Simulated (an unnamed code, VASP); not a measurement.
# HfN: VASP beside the unnamed code, part 2 of 2

Aim: how closely do two programs agree when they are given the same cell, functional and k mesh? The cell is taken from a series of runs on this material, whose earlier steps may have relaxed, scaled, displaced or heated it; both programs get it as it stands.

VASP 6.6.1 and the unnamed code.

So far: Starting point; the unnamed code: zone-centre phonons, PBEsol.

## (3) VASP: zone-centre phonons, PBEsol

Level of this step: PBEsol; plane waves and PAW (N, Hf_pv) (VASP).

The same cell, functional, mesh and smearing now go to VASP, with its own data sets.

Lines of VASP's logs that name or quote its potential files are left out.

Contents of INCAR:

```
SYSTEM = HfN
PREC = Accurate
ENCUT = 600
EDIFF = 1E-08
NELM = 120
ISMEAR = 1
SIGMA = 0.2
LREAL = .FALSE.
ALGO = Normal
GGA = PS
NBANDS = 13
LASPH = .TRUE.
LORBIT = 11
LWAVE = .FALSE.
LCHARG = .FALSE.
ISIF = 2
IBRION = 8
GGA_COMPAT = .FALSE.
KPAR = 2
```

Contents of POSCAR:

```
HfN
1.0
    0.0000000000      2.2733226400      2.2431609807
    2.2733226400      0.0000000000      2.2431609807
    2.2733226400      2.2733226400      0.0000000000
N Hf
1 1
Direct
    0.5000000000      0.5000000000      0.5000000000
    0.0000000000      0.0000000000      0.0000000000
```

Contents of KPOINTS:

```
Automatic mesh
0
Gamma
16 16 16
0 0 0
```

The projector-augmented-wave data sets are N and Hf_pv (PBE family, release 64).

On the command line:

```console
$ mpirun -np 2 vasp_std
```

Numbers of over 12 decimals in the logs are rounded to 6 here.

Log:

```text
[banner, memory and clock lines left out]
running    2 mpi-ranks, on    1 nodes
 distrk:  each k-point on    1 cores,    2 groups
 distr:  one band on    1 cores,    1 groups

 POSCAR found type information on POSCAR N Hf
 POSCAR found :  2 types and       2 ions
|                                                                             |
|               ----> ADVICE to this user running VASP <----                  |
|                                                                             |
|     You enforced a specific xc type in the INCAR file but a different       |
|     [... a line on the potential file left out ...]
|     I HOPE YOU KNOW WHAT YOU ARE DOING!                                     |
|                                                                             |

 LDA part: xc-table for (Slater+PW92), standard interpolation
 POSCAR, INCAR and KPOINTS ok, starting setup
 FFT: planning ... GRIDC
 FFT: planning ... GRID_SOFT
 FFT: planning ... GRID
 WAVECAR not read
 entering main loop
       N       E                     dE             d eps       ncg     rms          rms(c)
DAV:   1     0.421840123821E+02    0.42184E+02   -0.86342E+03  9082   0.122E+03
DAV:   2    -0.232845743627E+02   -0.65469E+02   -0.61313E+02 11916   0.267E+02
DAV:   3    -0.256975925432E+02   -0.24130E+01   -0.23947E+01 11058   0.433E+01
DAV:   4    -0.257106360232E+02   -0.13043E-01   -0.13030E-01 10056   0.349E+00
DAV:   5    -0.257107363711E+02   -0.10035E-03   -0.10034E-03 10909   0.270E-01    0.497E+01
DAV:   6    -0.230927981813E+02    0.26179E+01   -0.83733E+00 10843   0.232E+01    0.412E+01
DAV:   7    -0.230116479198E+02    0.81150E-01   -0.52197E-01 10010   0.644E+00    0.257E+01
DAV:   8    -0.229887743481E+02    0.22874E-01   -0.12432E-01 10909   0.316E+00    0.599E+00
DAV:   9    -0.229813288867E+02    0.74455E-02   -0.28194E-02 10682   0.134E+00    0.206E+00
DAV:  10    -0.229809729363E+02    0.35595E-03   -0.23351E-03 11128   0.443E-01    0.405E-01
DAV:  11    -0.229809213145E+02    0.51622E-04   -0.16000E-04 10461   0.129E-01    0.500E-02
DAV:  12    -0.229809209446E+02    0.36995E-06   -0.11688E-05 11422   0.300E-02    0.812E-03
DAV:  13    -0.229809206736E+02    0.27094E-06   -0.25365E-07 10798   0.516E-03    0.816E-03
DAV:  14    -0.229809206176E+02    0.56072E-07   -0.32145E-08 11098   0.163E-03    0.605E-03
DAV:  15    -0.229809206398E+02   -0.22236E-07   -0.11595E-08  5911   0.108E-03    0.632E-04
DAV:  16    -0.229809206436E+02   -0.38112E-08   -0.19638E-09  4642   0.519E-04
   1 F= -.22980921E+02 E0= -.22980947E+02  d E =0.790435E-04
 Linear response reoptimize wavefunctions to high precision
DAV:   1    -0.229809206425E+02    0.11357E-08   -0.13740E-10  5527   0.124E-04
DAV:   2    -0.229809206425E+02   -0.63665E-11   -0.17558E-11  4612   0.470E-05
 Linear response DOF=           4
 Linear response progress:
  Degree of freedom:   1/  4
       N       E                     dE             d eps       ncg     rms          rms(c)
RMM:   1    -0.231501139236E+00   -0.23150E+00    0.16018E-01 35683   0.294E+00
RMM:   2    -0.229198184728E+00    0.23030E-02   -0.34885E-03 25456   0.450E-01    0.560E-01
RMM:   3    -0.230067407334E+00   -0.86922E-03   -0.48782E-04 23143   0.140E-01    0.312E-01
RMM:   4    -0.231439875395E+00   -0.13725E-02   -0.38126E-04 23076   0.125E-01    0.440E-02
RMM:   5    -0.231392854961E+00    0.47020E-04   -0.13384E-05 27362   0.283E-02    0.170E-02
RMM:   6    -0.231359908731E+00    0.32946E-04   -0.82266E-07 27298   0.532E-03    0.116E-02
RMM:   7    -0.231350139540E+00    0.97692E-05   -0.60730E-08 27426   0.177E-03    0.535E-03
RMM:   8    -0.231350768326E+00   -0.62879E-06   -0.22306E-08 29187   0.492E-04    0.812E-04
RMM:   9    -0.231351572700E+00   -0.80437E-06    0.16878E-11 28925   0.114E-04    0.143E-04
RMM:  10    -0.231351466147E+00    0.10655E-06    0.16455E-09 30501   0.233E-05    0.434E-05
RMM:  11    -0.231351428907E+00    0.37240E-07   -0.57188E-09 28980   0.572E-06    0.914E-06
RMM:  12    -0.231351431999E+00   -0.30915E-08   -0.35485E-09 23803   0.218E-06    0.509E-06
 first order change of Fermi-energy  -0.53217E-05
 force on displaced ion       1 direction 1 : -10.744   0.000   0.000
 Linear response progress:
  Degree of freedom:   2/  4
       N       E                     dE             d eps       ncg     rms          rms(c)
RMM:   1    -0.232869368780E+00   -0.23287E+00    0.16027E-01 19739   0.297E+00
RMM:   2    -0.230103888880E+00    0.27655E-02   -0.37197E-03 14285   0.459E-01    0.640E-01
RMM:   3    -0.230990807321E+00   -0.88692E-03   -0.50977E-04 12965   0.144E-01    0.356E-01
RMM:   4    -0.232415572753E+00   -0.14248E-02   -0.39833E-04 12914   0.127E-01    0.470E-02
RMM:   5    -0.232371244894E+00    0.44328E-04   -0.13589E-05 15291   0.287E-02    0.186E-02
RMM:   6    -0.232333846040E+00    0.37399E-04   -0.10428E-06 15113   0.584E-03    0.121E-02
RMM:   7    -0.232324195134E+00    0.96509E-05   -0.37685E-08 15240   0.192E-03    0.547E-03
RMM:   8    -0.232323439709E+00    0.75543E-06   -0.37298E-08 16281   0.425E-04    0.140E-03
RMM:   9    -0.232324546837E+00   -0.11071E-05    0.61719E-09 15868   0.146E-04    0.619E-05
RMM:  10    -0.232324527148E+00    0.19689E-07   -0.42668E-09 16567   0.254E-05    0.774E-05
RMM:  11    -0.232324454496E+00    0.72652E-07   -0.74798E-09 15967   0.758E-06    0.609E-06
RMM:  12    -0.232324455233E+00   -0.73741E-09   -0.93946E-09 13757   0.252E-06    0.420E-06
 first order change of Fermi-energy  -0.18587E-03
 force on displaced ion       1 direction 3 :   0.000   0.000 -12.533
 Linear response progress:
  Degree of freedom:   3/  4
       N       E                     dE             d eps       ncg     rms          rms(c)
RMM:   1    -0.209868362744E+00   -0.20987E+00    0.34390E+00 18590   0.115E+01
RMM:   2    -0.207255633911E+00    0.26127E-02   -0.26824E-02 24676   0.123E+00    0.560E-01
RMM:   3    -0.206703467839E+00    0.55217E-03   -0.66708E-04 30107   0.138E-01    0.300E-01
RMM:   4    -0.206195439197E+00    0.50803E-03   -0.69444E-05 32497   0.573E-02    0.136E-01
RMM:   5    -0.205899892510E+00    0.29555E-03   -0.13471E-05 33824   0.269E-02    0.132E-02
RMM:   6    -0.205910949458E+00   -0.11057E-04   -0.27167E-06 32556   0.981E-03    0.941E-03
RMM:   7    -0.205910269963E+00    0.67949E-06    0.34727E-06 35143   0.215E-03    0.716E-03
RMM:   8    -0.205908383836E+00    0.18861E-05    0.17466E-06 35099   0.709E-04    0.762E-04
RMM:   9    -0.205907903764E+00    0.48007E-06    0.43635E-07 36432   0.256E-04    0.150E-04
RMM:  10    -0.205907898063E+00    0.57004E-08    0.13782E-07 36824   0.928E-05    0.515E-05
RMM:  11    -0.205907893844E+00    0.42195E-08    0.15567E-07 36099   0.421E-05    0.104E-05
RMM:  12    -0.205907874537E+00    0.19307E-07    0.40290E-08 34787   0.218E-05    0.769E-06
RMM:  13    -0.205907871969E+00    0.25677E-08    0.25169E-08 28435   0.112E-05    0.167E-05
 first order change of Fermi-energy   0.14438E-03
 force on displaced ion       2 direction 1 : -10.738   0.000   0.000
 Linear response progress:
  Degree of freedom:   4/  4
       N       E                     dE             d eps       ncg     rms          rms(c)
RMM:   1    -0.208783357412E+00   -0.20878E+00    0.35199E+00 10541   0.116E+01
RMM:   2    -0.206095777139E+00    0.26876E-02   -0.26944E-02 13906   0.124E+00    0.631E-01
RMM:   3    -0.205466405117E+00    0.62937E-03   -0.71648E-04 16692   0.144E-01    0.343E-01
RMM:   4    -0.204894046960E+00    0.57236E-03   -0.87322E-05 18072   0.647E-02    0.146E-01
RMM:   5    -0.204604415988E+00    0.28963E-03   -0.14040E-05 18970   0.277E-02    0.157E-02
RMM:   6    -0.204618284076E+00   -0.13868E-04   -0.26346E-06 17995   0.111E-02    0.114E-02
RMM:   7    -0.204617452376E+00    0.83170E-06    0.58431E-06 19476   0.237E-03    0.860E-03
RMM:   8    -0.204616301940E+00    0.11504E-05   -0.17736E-08 19675   0.754E-04    0.161E-03
RMM:   9    -0.204615931369E+00    0.37057E-06   -0.10818E-06 20257   0.282E-04    0.267E-04
RMM:  10    -0.204615865159E+00    0.66210E-07   -0.13651E-07 20497   0.102E-04    0.109E-05
RMM:  11    -0.204615908607E+00   -0.43448E-07   -0.28012E-07 20306   0.446E-05    0.886E-06
RMM:  12    -0.204615896772E+00    0.11835E-07   -0.73295E-08 18828   0.227E-05    0.113E-05
RMM:  13    -0.204615899489E+00   -0.27164E-08   -0.68165E-08 15068   0.120E-05    0.201E-05
 first order change of Fermi-energy   0.29797E-03
 force on displaced ion       2 direction 3 :   0.000   0.000 -12.536
 Linear response finished
```

From OUTCAR (step 3):

```text
ion  position               nearest neighbor table
   1  0.500  0.500  0.500-   2 2.24   2 2.24   2 2.27   2 2.27   2 2.27   2 2.27
   2  0.000  0.000  0.000-   1 2.24   1 2.24   1 2.27   1 2.27   1 2.27   1 2.27

  LATTYP: Found a body centered tetragonal cell.
 ALAT       =     3.2149637091
 C/A-ratio  =     1.3954502655

 Subroutine GETGRP returns: Found 16 space group operations
 (whereof 16 operations were pure point group operations)

The static configuration has the point symmetry D_4h.

 Found    349 irreducible k-points:

   k-points           NKPTS =    349   k-points in BZ     NKDIM =    349   number of bands    NBANDS=     13

   dimension x,y,z NGX =    28 NGY =   28 NGZ =   28
   dimension x,y,z NGXF=    56 NGYF=   56 NGZF=   56

   ENCUT  =  600.0 eV  44.10 Ry    6.64 a.u.   6.38  6.38  6.42*2*pi/ulx,y,z

   NELECT =      15.0000    total number of electrons

 k-points in reciprocal lattice and weights: Automatic mesh
   0.00000000  0.00000000  0.00000000       0.000
   0.06250000  0.00000000  0.00000000       0.002
   0.12500000  0.00000000  0.00000000       0.002
   0.18750000  0.00000000  0.00000000       0.002
   0.25000000  0.00000000  0.00000000       0.002
   0.31250000  0.00000000  0.00000000       0.002
   0.37500000  0.00000000  0.00000000       0.002
   0.43750000  0.00000000  0.00000000       0.002
   0.50000000  0.00000000  0.00000000       0.001
[...]
-0.31250000  0.18750000  0.50000000       0.001
  -0.25000000  0.25000000  0.50000000       0.000

 average (electrostatic) potential at core
       1 -61.7256       2 -34.5415

  Total       -1.2879469     -1.2879469     -0.3345792      0.0000000     -0.0000000     -0.0000000
  in kB      -89.0012211    -89.0012211    -23.1204870      0.0000000     -0.0000000     -0.0000000
  external PRESSURE =     -67.0409764 kB  Pullay stress =       0.0000000 kB

  energy-cutoff  :      600.00
  volume of cell :       23.19
      direct lattice vectors                 reciprocal lattice vectors
     0.000000000  2.273322640  2.243160981    -0.219942384  0.219942384  0.222899740
     2.273322640  0.000000000  2.243160981     0.219942384 -0.219942384  0.222899740
     2.273322640  2.273322640  0.000000000     0.219942384  0.219942384 -0.222899740

 POSITION                                       TOTAL-FORCE (eV/Angst)
 -----------------------------------------------------------------------------------
      2.27332      2.27332      2.24316         0.000000     -0.000000      0.000000
      0.00000      0.00000      0.00000         0.000000      0.000000      0.000000
 -----------------------------------------------------------------------------------
    total drift:                                0.000000      0.000000      0.000000

 Eigenvectors and eigenvalues of the dynamical matrix
 ----------------------------------------------------

   1 f  =   15.360378 THz    96.512099 2PiTHz  512.367046 cm-1    63.525389 meV
             X         Y         Z           dx          dy          dz
      2.273323  2.273323  2.243161     0.000000    0.000000    0.962937
      0.000000  0.000000  0.000000     0.000000    0.000000   -0.269726

   2 f  =   14.221609 THz    89.357006 2PiTHz  474.381823 cm-1    58.815824 meV
             X         Y         Z           dx          dy          dz
      2.273323  2.273323  2.243161     0.962966    0.000000    0.000000
      0.000000  0.000000  0.000000    -0.269623    0.000000    0.000000

   3 f  =   14.221609 THz    89.357006 2PiTHz  474.381823 cm-1    58.815824 meV
             X         Y         Z           dx          dy          dz
      2.273323  2.273323  2.243161     0.000000    0.962966    0.000000
      0.000000  0.000000  0.000000     0.000000   -0.269623    0.000000

   4 f/i=    0.000474 THz     0.002975 2PiTHz    0.015796 cm-1     0.001958 meV
             X         Y         Z           dx          dy          dz
      2.273323  2.273323  2.243161     0.000000    0.000000   -0.269726
      0.000000  0.000000  0.000000     0.000000    0.000000   -0.962937

   5 f/i=    0.001080 THz     0.006786 2PiTHz    0.036028 cm-1     0.004467 meV
             X         Y         Z           dx          dy          dz
      2.273323  2.273323  2.243161     0.000000   -0.269623    0.000000
      0.000000  0.000000  0.000000     0.000000   -0.962966    0.000000

   6 f/i=    0.001080 THz     0.006786 2PiTHz    0.036028 cm-1     0.004467 meV
             X         Y         Z           dx          dy          dz
      2.273323  2.273323  2.243161    -0.269623    0.000000    0.000000
      0.000000  0.000000  0.000000    -0.962966    0.000000    0.000000

 ELASTIC MODULI CONTR FROM IONIC RELAXATION (kBar)
 Direction    XX          YY          ZZ          XY          YZ          ZX
 --------------------------------------------------------------------------------
 XX           0.0000      0.0000      0.0000      0.0000      0.0000      0.0000
 YY           0.0000      0.0000      0.0000      0.0000      0.0000      0.0000
 ZZ           0.0000      0.0000      0.0000      0.0000      0.0000      0.0000
 XY           0.0000      0.0000      0.0000      0.0000      0.0000      0.0000
 YZ           0.0000      0.0000      0.0000      0.0000      0.0000      0.0000
 ZX           0.0000      0.0000      0.0000      0.0000      0.0000      0.0000
 --------------------------------------------------------------------------------
```

## (4) Comparison

Known differences besides the potentials themselves: the data sets hold 31 valence electrons in the unnamed code (on its PAW soft_1 files) and 15 in VASP; the cutoff is 420 eV in the unnamed code and 600 eV in VASP; the unnamed code makes its cores anew for this functional, VASP keeps those of its PBE data sets. Total energies have different zeros and are not compared.

The two programs side by side:

| quantity | unnamed code | VASP | difference |
| --- | --- | --- | --- |
| optical mode 1 to 2 (cm⁻¹) | 473.3 | 474.4 | -0.22 % |
| optical mode 3 (cm⁻¹) | 511.6 | 512.4 | -0.15 % |

Modes are paired by rising frequency, not by their patterns, so a pair may set unlike modes beside each other; they are those without the splitting of longitudinal modes.

## (5) Summary of results

```yaml
r_m_s_difference_of_the_optical_zone_centre_modes_each_program_s_sorted_by_frequency_zone_centre_phonons_pbesol: 0.98 cm⁻¹
```

What this shows: The r.m.s. difference of the optical zone-centre modes, each program's sorted by frequency is 0.98 cm⁻¹ (zone-centre phonons, PBEsol). The data sets hold unlike numbers of valence electrons (31 in the unnamed code and 15 in VASP), so part of the differences may come from the potentials. How closely two codes agree says nothing of how well the functional describes the real material.

[Lines on the potential files, build, host, timing and source positions are cut from VASP's logs without a mark.]

[Logs are printed without paths, hosts, clocks, repeated set-up lines and the standing remarks that a program may print on its own settings, such as how far it seeks lower states.]

[Hosts, paths, dates, database ids (printed as entryN), source tags and the programs' standing remarks are cut or masked in the printed files.]

[VASP runs that did not converge can be left out without a line of their own.]
